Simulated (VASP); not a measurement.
# MgRh (Pm-3m) in VASP: single point with r2SCAN

Aim: the single point of MgRh with r2SCAN.

Program: VASP 6.6.1. These are calculated values, not measurements. Logs are shortened: lines on timing, memory, paths and dates and some standing lists are left out, and cuts for length are marked.

### 1 The cell of the first run

The structure is cubic, space group Pm-3m (No. 221). The conventional cell has a = 3.030 Å, b = 3.030 Å, c = 3.030 Å, α = 90.00°, β = 90.00°, γ = 90.00°. Mg (site symmetry m-3m) has 8 Rh at 2.62 Å and 6 Mg at 3.03 Å within 3.5 Å. Within 3.5 Å of Rh (site symmetry m-3m) lie 8 Mg at 2.62 Å and 6 Rh at 3.03 Å.

### 2 Single point, r2SCAN

POSCAR

```
MgRh
1.0
    3.0301748700      0.0000000000      0.0000000000
    0.0000000000      3.0301748700      0.0000000000
    0.0000000000      0.0000000000      3.0301748700
Mg Rh
1 1
Direct
    0.0000000000      0.0000000000      0.0000000000
    0.5000000000      0.5000000000      0.5000000000
```

INCAR.step1

```
SYSTEM = MgRh
ALGO = Normal ; EDIFF = 1E-5
ENCUT = 920 ; GGA = PE
GGA_COMPAT = .FALSE. ; ISMEAR = -1
LASPH = .TRUE. ; LCHARG = .FALSE.
LREAL = .FALSE. ; LWAVE = .TRUE.
NBANDS = 20 ; NELM = 120
PREC = Accurate ; SIGMA = 0.1
```

INCAR.step2

```
SYSTEM = MgRh
ALGO = Normal ; EDIFF = 1E-6
ENCUT = 920 ; GGA_COMPAT = .FALSE.
ISIF = 2 ; ISMEAR = -1
ISTART = 1 ; LASPH = .TRUE.
LCHARG = .TRUE. ; LELF = .TRUE.
LMIXTAU = .TRUE. ; LREAL = .FALSE.
LVHAR = .TRUE. ; LWAVE = .FALSE.
METAGGA = R2SCAN ; NBANDS = 20
NELM = 120 ; PREC = Accurate
SIGMA = 0.1
```

KPOINTS

```
k-points
0
G
  11 11 11
  0 0 0
```

Potentials or basis: VASP PAW PBE potentials, release 64 (Mg_sv, Rh_sv_GW).

The run is started by

```sh
cat potpaw_PBE.64/Mg_sv/POTCAR potpaw_PBE.64/Rh_sv_GW/POTCAR > POTCAR
cp INCAR.step1 INCAR
mpirun -np 1 vasp_std > vasp.out
cp INCAR.step2 INCAR
mpirun -np 1 vasp_std > vasp.out
```

OUTCAR:

```text
SYSTEM = MgRh
   EDIFF = 1E-6
   ENCUT = 920
   ISIF = 2
   ISMEAR = -1
   ISTART = 1
   LASPH = .TRUE.
   LREAL = .FALSE.
   METAGGA = R2SCAN
   NELM = 120
   PREC = Accurate

 ion  position               nearest neighbor table
   1  0.000  0.000  0.000-
   2  0.500  0.500  0.500-

  LATTYP: Found a simple cubic cell.
 ALAT       =     3.0301748700

  Lattice vectors:

 A1 = (   3.0301748700,   0.0000000000,   0.0000000000)
 A2 = (   0.0000000000,   3.0301748700,   0.0000000000)
 A3 = (   0.0000000000,   0.0000000000,   3.0301748700)

Analysis of symmetry for initial positions (statically):
=====================================================================
 Subroutine PRICEL returns:
 Original cell was already a primitive cell.

 Routine SETGRP: Setting up the symmetry group for a
 simple cubic supercell.

 Subroutine GETGRP returns: Found 48 space group operations
 (whereof 48 operations were pure point group operations)
 out of a pool of 48 trial point group operations.

The static configuration has the point symmetry O_h .

Analysis of symmetry for dynamics (positions and initial velocities):
=====================================================================
 Subroutine PRICEL returns:
 Original cell was already a primitive cell.

 Routine SETGRP: Setting up the symmetry group for a
 simple cubic supercell.

 Subroutine GETGRP returns: Found 48 space group operations
 (whereof 48 operations were pure point group operations)
 out of a pool of 48 trial point group operations.

The dynamic configuration has the point symmetry O_h .

 Subroutine INISYM returns: Found 48 space group operations
 (whereof 48 operations are pure point group operations),
 and found     1 'primitive' translations

----------------------------------------------------------------------------------------

                                     Primitive cell

  volume of cell :      27.8229

  direct lattice vectors                    reciprocal lattice vectors
     3.030174870  0.000000000  0.000000000     0.330013957  0.000000000  0.000000000
     0.000000000  3.030174870  0.000000000     0.000000000  0.330013957  0.000000000
     0.000000000  0.000000000  3.030174870     0.000000000  0.000000000  0.330013957

  length of vectors
     3.030174870  3.030174870  3.030174870     0.330013957  0.330013957  0.330013957

  position of ions in fractional coordinates (direct lattice)
     0.000000000  0.000000000  0.000000000
     0.500000000  0.500000000  0.500000000

  ion indices of the primitive-cell ions
   primitive index   ion index
                 1           1
                 2           2

----------------------------------------------------------------------------------------

 KPOINTS: k-points

Automatic generation of k-mesh.
 Grid dimensions read from file:
 generate k-points for:   11   11   11

 Generating k-lattice:

  Cartesian coordinates                     Fractional coordinates (reciprocal lattice)
     0.030001269  0.000000000  0.000000000     0.090909091  0.000000000  0.000000000
     0.000000000  0.030001269  0.000000000     0.000000000  0.090909091  0.000000000
     0.000000000  0.000000000  0.030001269     0.000000000  0.000000000  0.090909091

  Length of vectors
     0.030001269  0.030001269  0.030001269

  Shift w.r.t. Gamma in fractional coordinates (k-lattice)
     0.000000000  0.000000000  0.000000000

 Subroutine IBZKPT returns following result:
 ===========================================

 Found     56 irreducible k-points:

 Following reciprocal coordinates:
            Coordinates               Weight
  0.000000  0.000000  0.000000      1.000000
  0.090909  0.000000  0.000000      6.000000
  0.181818  0.000000  0.000000      6.000000
  0.272727  0.000000  0.000000      6.000000
  0.363636  0.000000  0.000000      6.000000
  0.454545  0.000000  0.000000      6.000000
[... 16 lines left out ...]
  0.181818  0.090909  0.090909     24.000000
  0.272727  0.090909  0.090909     24.000000
 [... further k-points ...]
   k-points           NKPTS =     56   k-points in BZ     NKDIM =     56   number of bands    NBANDS=     20
   number of dos      NEDOS =    301   number of ions     NIONS =      2
   total plane-waves  NPLWV =  27000
   dimension x,y,z NGX =    30 NGY =   30 NGZ =   30
   dimension x,y,z NGXF=    60 NGYF=   60 NGZF=   60
   ions per type =               1   1
   NGX,Y,Z   is equivalent  to a cutoff of  16.46, 16.46, 16.46 a.u.
   NGXF,Y,Z  is equivalent  to a cutoff of  32.92, 32.92, 32.92 a.u.
 SYSTEM =  MgRh
   PREC   = accura    normal or accurate (medium, high low for compatibility)
   ISTART =      1    job   : 0-new  1-cont  2-samecut
   ICHARG =      0    charge: 1-file 2-atom 10-const
   ISPIN  =      1    spin polarized calculation?
   LNONCOLLINEAR =      F non collinear calculations
   LSORBIT =      F    spin-orbit coupling
   LASPH  =      T    aspherical Exc in radial PAW
   ENCUT  =  920.0 eV  67.62 Ry    8.22 a.u.   7.49  7.49  7.49*2*pi/ulx,y,z
   NELM   =    120;   NELMIN=  2; NELMDL=  0     # of ELM steps
   EDIFF  = 0.1E-05   stopping-criterion for ELM
   LREAL  =      F    real-space projection
   EDIFFG = 0.1E-04   stopping-criterion for IOM
   NSW    =      0    number of steps for IOM
   IBRION =     -1    ionic relax: 0-MD 1-quasi-New 2-CG
   NFREE  =      0    steps in history (QN), initial steepest desc. (CG)
   ISIF   =      2    stress and relaxation
   ISYM   =      2    0-nonsym 1-usesym 2-fastsym
   POTIM  = 0.5000    time-step for ionic-motion
   TEBEG  =    0.0;   TEEND  =   0.0 temperature during run
   PSTRESS=    0.0 pullay stress
   NELECT =      27.0000    total number of electrons
   NUPDOWN=      -1.0000    fix difference up-down
   EMIN   =  10.00;   EMAX   =-10.00  energy-range for DOS
   EFERMI =   0.00;   METHOD = LEGACY
   ISMEAR =    -1;   SIGMA  =   0.10  broadening in eV -4-tet -1-fermi 0-gaus
   EFERMI_NEDOS =   21; number of points for ismear=-14 and -15
   IALGO  =     38    algorithm
   IMIX   =      4    mixing-type and parameters
     AMIX     =   0.40;   BMIX     =  1.00
     AMIX_MAG =   1.60;   BMIX_MAG =  1.00
  volume/ion in A,a.u.               =      13.91        93.88
  Fermi-wavevector in a.u.,A,eV,Ry     =   1.620796  3.062861 35.742234  2.626980
  Thomas-Fermi vector in A             =   2.714677
   LORBIT       =      0    0 simple, 1 ext, 2 COOP (PROOUT), +10 PAW based schemes
   METAGGA = R2SCAN    functional components
   LHFCALC =     F    Hartree Fock is set to
   AEXX    =    0.0000 exact exchange contribution
   IVDW    =     0    specifies the selected vdW correction
   LEPSILON=     F    determine dielectric tensor
   LRPA    =     F    only Hartree local field effects (RPA)
 non-spin polarized calculation
  energy-cutoff  :      920.00
  volume of cell :       27.82
 maximum number of plane-waves:      1791
 NGX is ok and might be reduce to    30
   NGX = 15   NGY = 15   NGZ = 15

 number of electron      27.0000009 magnetization

 Free energy of the ion-electron system (eV)
  ---------------------------------------------------
  ext. energy  EPLUGINS =         0.00000000
  ---------------------------------------------------
  free energy    TOTEN  =       -28.35560078 eV

  energy without entropy =      -28.32075776  energy(sigma->0) =      -28.33817927

 E-fermi :   6.6591     XC(G=0): -13.2724

 val. band max:        6.6163096242   @ k =   0.4545   0.4545   0.3636
 cond. band min:       6.6611539194   @ k =   0.3636   0.3636   0.1818
 fundamental gap:      0.0448442951
 Fermi energy:         6.6590553164

 k-point     1 :       0.0000    0.0000    0.0000
  band No.  band energies     occupation
      1     -72.9295      2.00000
      2     -70.2204      2.00000
      3     -40.0119      2.00000
      4     -40.0119      2.00000
      5     -40.0119      2.00000
      6     -35.3254      2.00000
[... 12 lines left out ...]
     19      19.1017      0.00000
     20      26.1048      0.00000

 k-point     2 :       0.0909    0.0000    0.0000
  band No.  band energies     occupation
      1     -72.9287      2.00000
      2     -70.2203      2.00000
      3     -40.0221      2.00000
      4     -40.0107      2.00000
      5     -40.0107      2.00000
      6     -35.3287      2.00000
[... 12 lines left out ...]
     19      20.0228      0.00000
     20      26.5945      0.00000

 k-point     3 :       0.1818    0.0000    0.0000
  band No.  band energies     occupation
      1     -72.9265      2.00000
      2     -70.2201      2.00000
      3     -40.0495      2.00000
      4     -40.0076      2.00000
      5     -40.0076      2.00000
      6     -35.3374      2.00000
[... 12 lines left out ...]
     19      21.3024      0.00000
     20      27.0674      0.00000

 k-point     4 :       0.2727    0.0000    0.0000
  band No.  band energies     occupation
      1     -72.9237      2.00000
      2     -70.2198      2.00000
      3     -40.0852      2.00000
      4     -40.0036      2.00000
      5     -40.0036      2.00000
      6     -35.3488      2.00000
[... 12 lines left out ...]
     19      22.2447      0.00000
     20      25.8622      0.00000

 k-point     5 :       0.3636    0.0000    0.0000
  band No.  band energies     occupation
      1     -72.9211      2.00000
      2     -70.2196      2.00000
      3     -40.1180      2.00000
      4     -39.9999      2.00000
      5     -39.9999      2.00000
      6     -35.3593      2.00000
[... 12 lines left out ...]
     19      22.9122      0.00000
     20      24.6749      0.00000
[... 353 lines left out ...]
      6     -35.3526      2.00000
[... 12 lines left out ...]
     19      22.9518      0.00000
     20      23.1484      0.00000

 k-point    22 :       0.0909    0.0909    0.0909
  band No.  band energies     occupation
      1     -72.9271      2.00000
      2     -70.2202      2.00000
      3     -40.0203      2.00000
      4     -40.0203      2.00000
      5     -40.0191      2.00000
      6     -35.3308      2.00000
[... 12 lines left out ...]
     19      20.2451      0.00000
     20      27.3129      0.00000

 k-point    23 :       0.1818    0.0909    0.0909
  band No.  band energies     occupation
      1     -72.9250      2.00000
      2     -70.2199      2.00000
      3     -40.0476      2.00000
      4     -40.0171      2.00000
      5     -40.0168      2.00000
      6     -35.3377      2.00000
[... 12 lines left out ...]
     19      21.8249      0.00000
     20      26.2258      0.00000

 k-point    24 :       0.2727    0.0909    0.0909
  band No.  band energies     occupation
      1     -72.9222      2.00000
      2     -70.2195      2.00000
      3     -40.0836      2.00000
      4     -40.0133      2.00000
      5     -40.0130      2.00000
      6     -35.3481      2.00000
[... 12 lines left out ...]
     19      23.2440      0.00000
     20      24.6066      0.00000

 [... further k-points ...]

------------------------ aborting loop because EDIFF is reached ----------------------------------------

  FORCE on cell =-STRESS in cart. coord.  units (eV):
  Direction    XX          YY          ZZ          XY          YZ          ZX
  --------------------------------------------------------------------------------------
  -------------------------------------------------------------------------------------
  Total        1.5189413      1.5189413      1.5189413     -0.0000000     -0.0000000     -0.0000000
  in kB       87.4678577     87.4678577     87.4678577     -0.0000000     -0.0000000     -0.0000000
  external PRESSURE =      87.4678577 kB  Pullay stress =       0.0000000 kB

 VOLUME and BASIS-vectors are now :
 -----------------------------------------------------------------------------
  energy-cutoff  :      920.00
  volume of cell :       27.82
      direct lattice vectors                 reciprocal lattice vectors
     3.030174870  0.000000000  0.000000000     0.330013957  0.000000000  0.000000000
     0.000000000  3.030174870  0.000000000     0.000000000  0.330013957  0.000000000
     0.000000000  0.000000000  3.030174870     0.000000000  0.000000000  0.330013957

 POSITION                                       TOTAL-FORCE (eV/Angst)
 -----------------------------------------------------------------------------------
      0.00000      0.00000      0.00000         0.000000      0.000000      0.000000
      1.51509      1.51509      1.51509         0.000000      0.000000      0.000000
 -----------------------------------------------------------------------------------
    total drift:                                0.000000      0.000000      0.000000

  FREE ENERGIE OF THE ION-ELECTRON SYSTEM (eV)
  ---------------------------------------------------
  free  energy   TOTEN  =       -28.3556007777 eV

  energy  without entropy=      -28.3207577637  energy(sigma->0) =      -28.33817927
```

Run time: 2.6 min. Hardware: 1 thread of AMD EPYC 9R45 (Zen 5), shared host; peak memory 0.22 GiB.

What came out:

| Quantity | Value |
| --- | --- |
| Free energy | -28.3556 eV |
| Pressure | 8.7 GPa |
| Band gap on the k mesh | zero (an odd number of electrons rules out a gap without spin polarisation) |

Caveat: the cell stands under pressure; the PAW data sets were made with another functional, which shifts forces and pressure a little.

The gap in the log of VASP goes by the Fermi energy; the results here count the filled bands.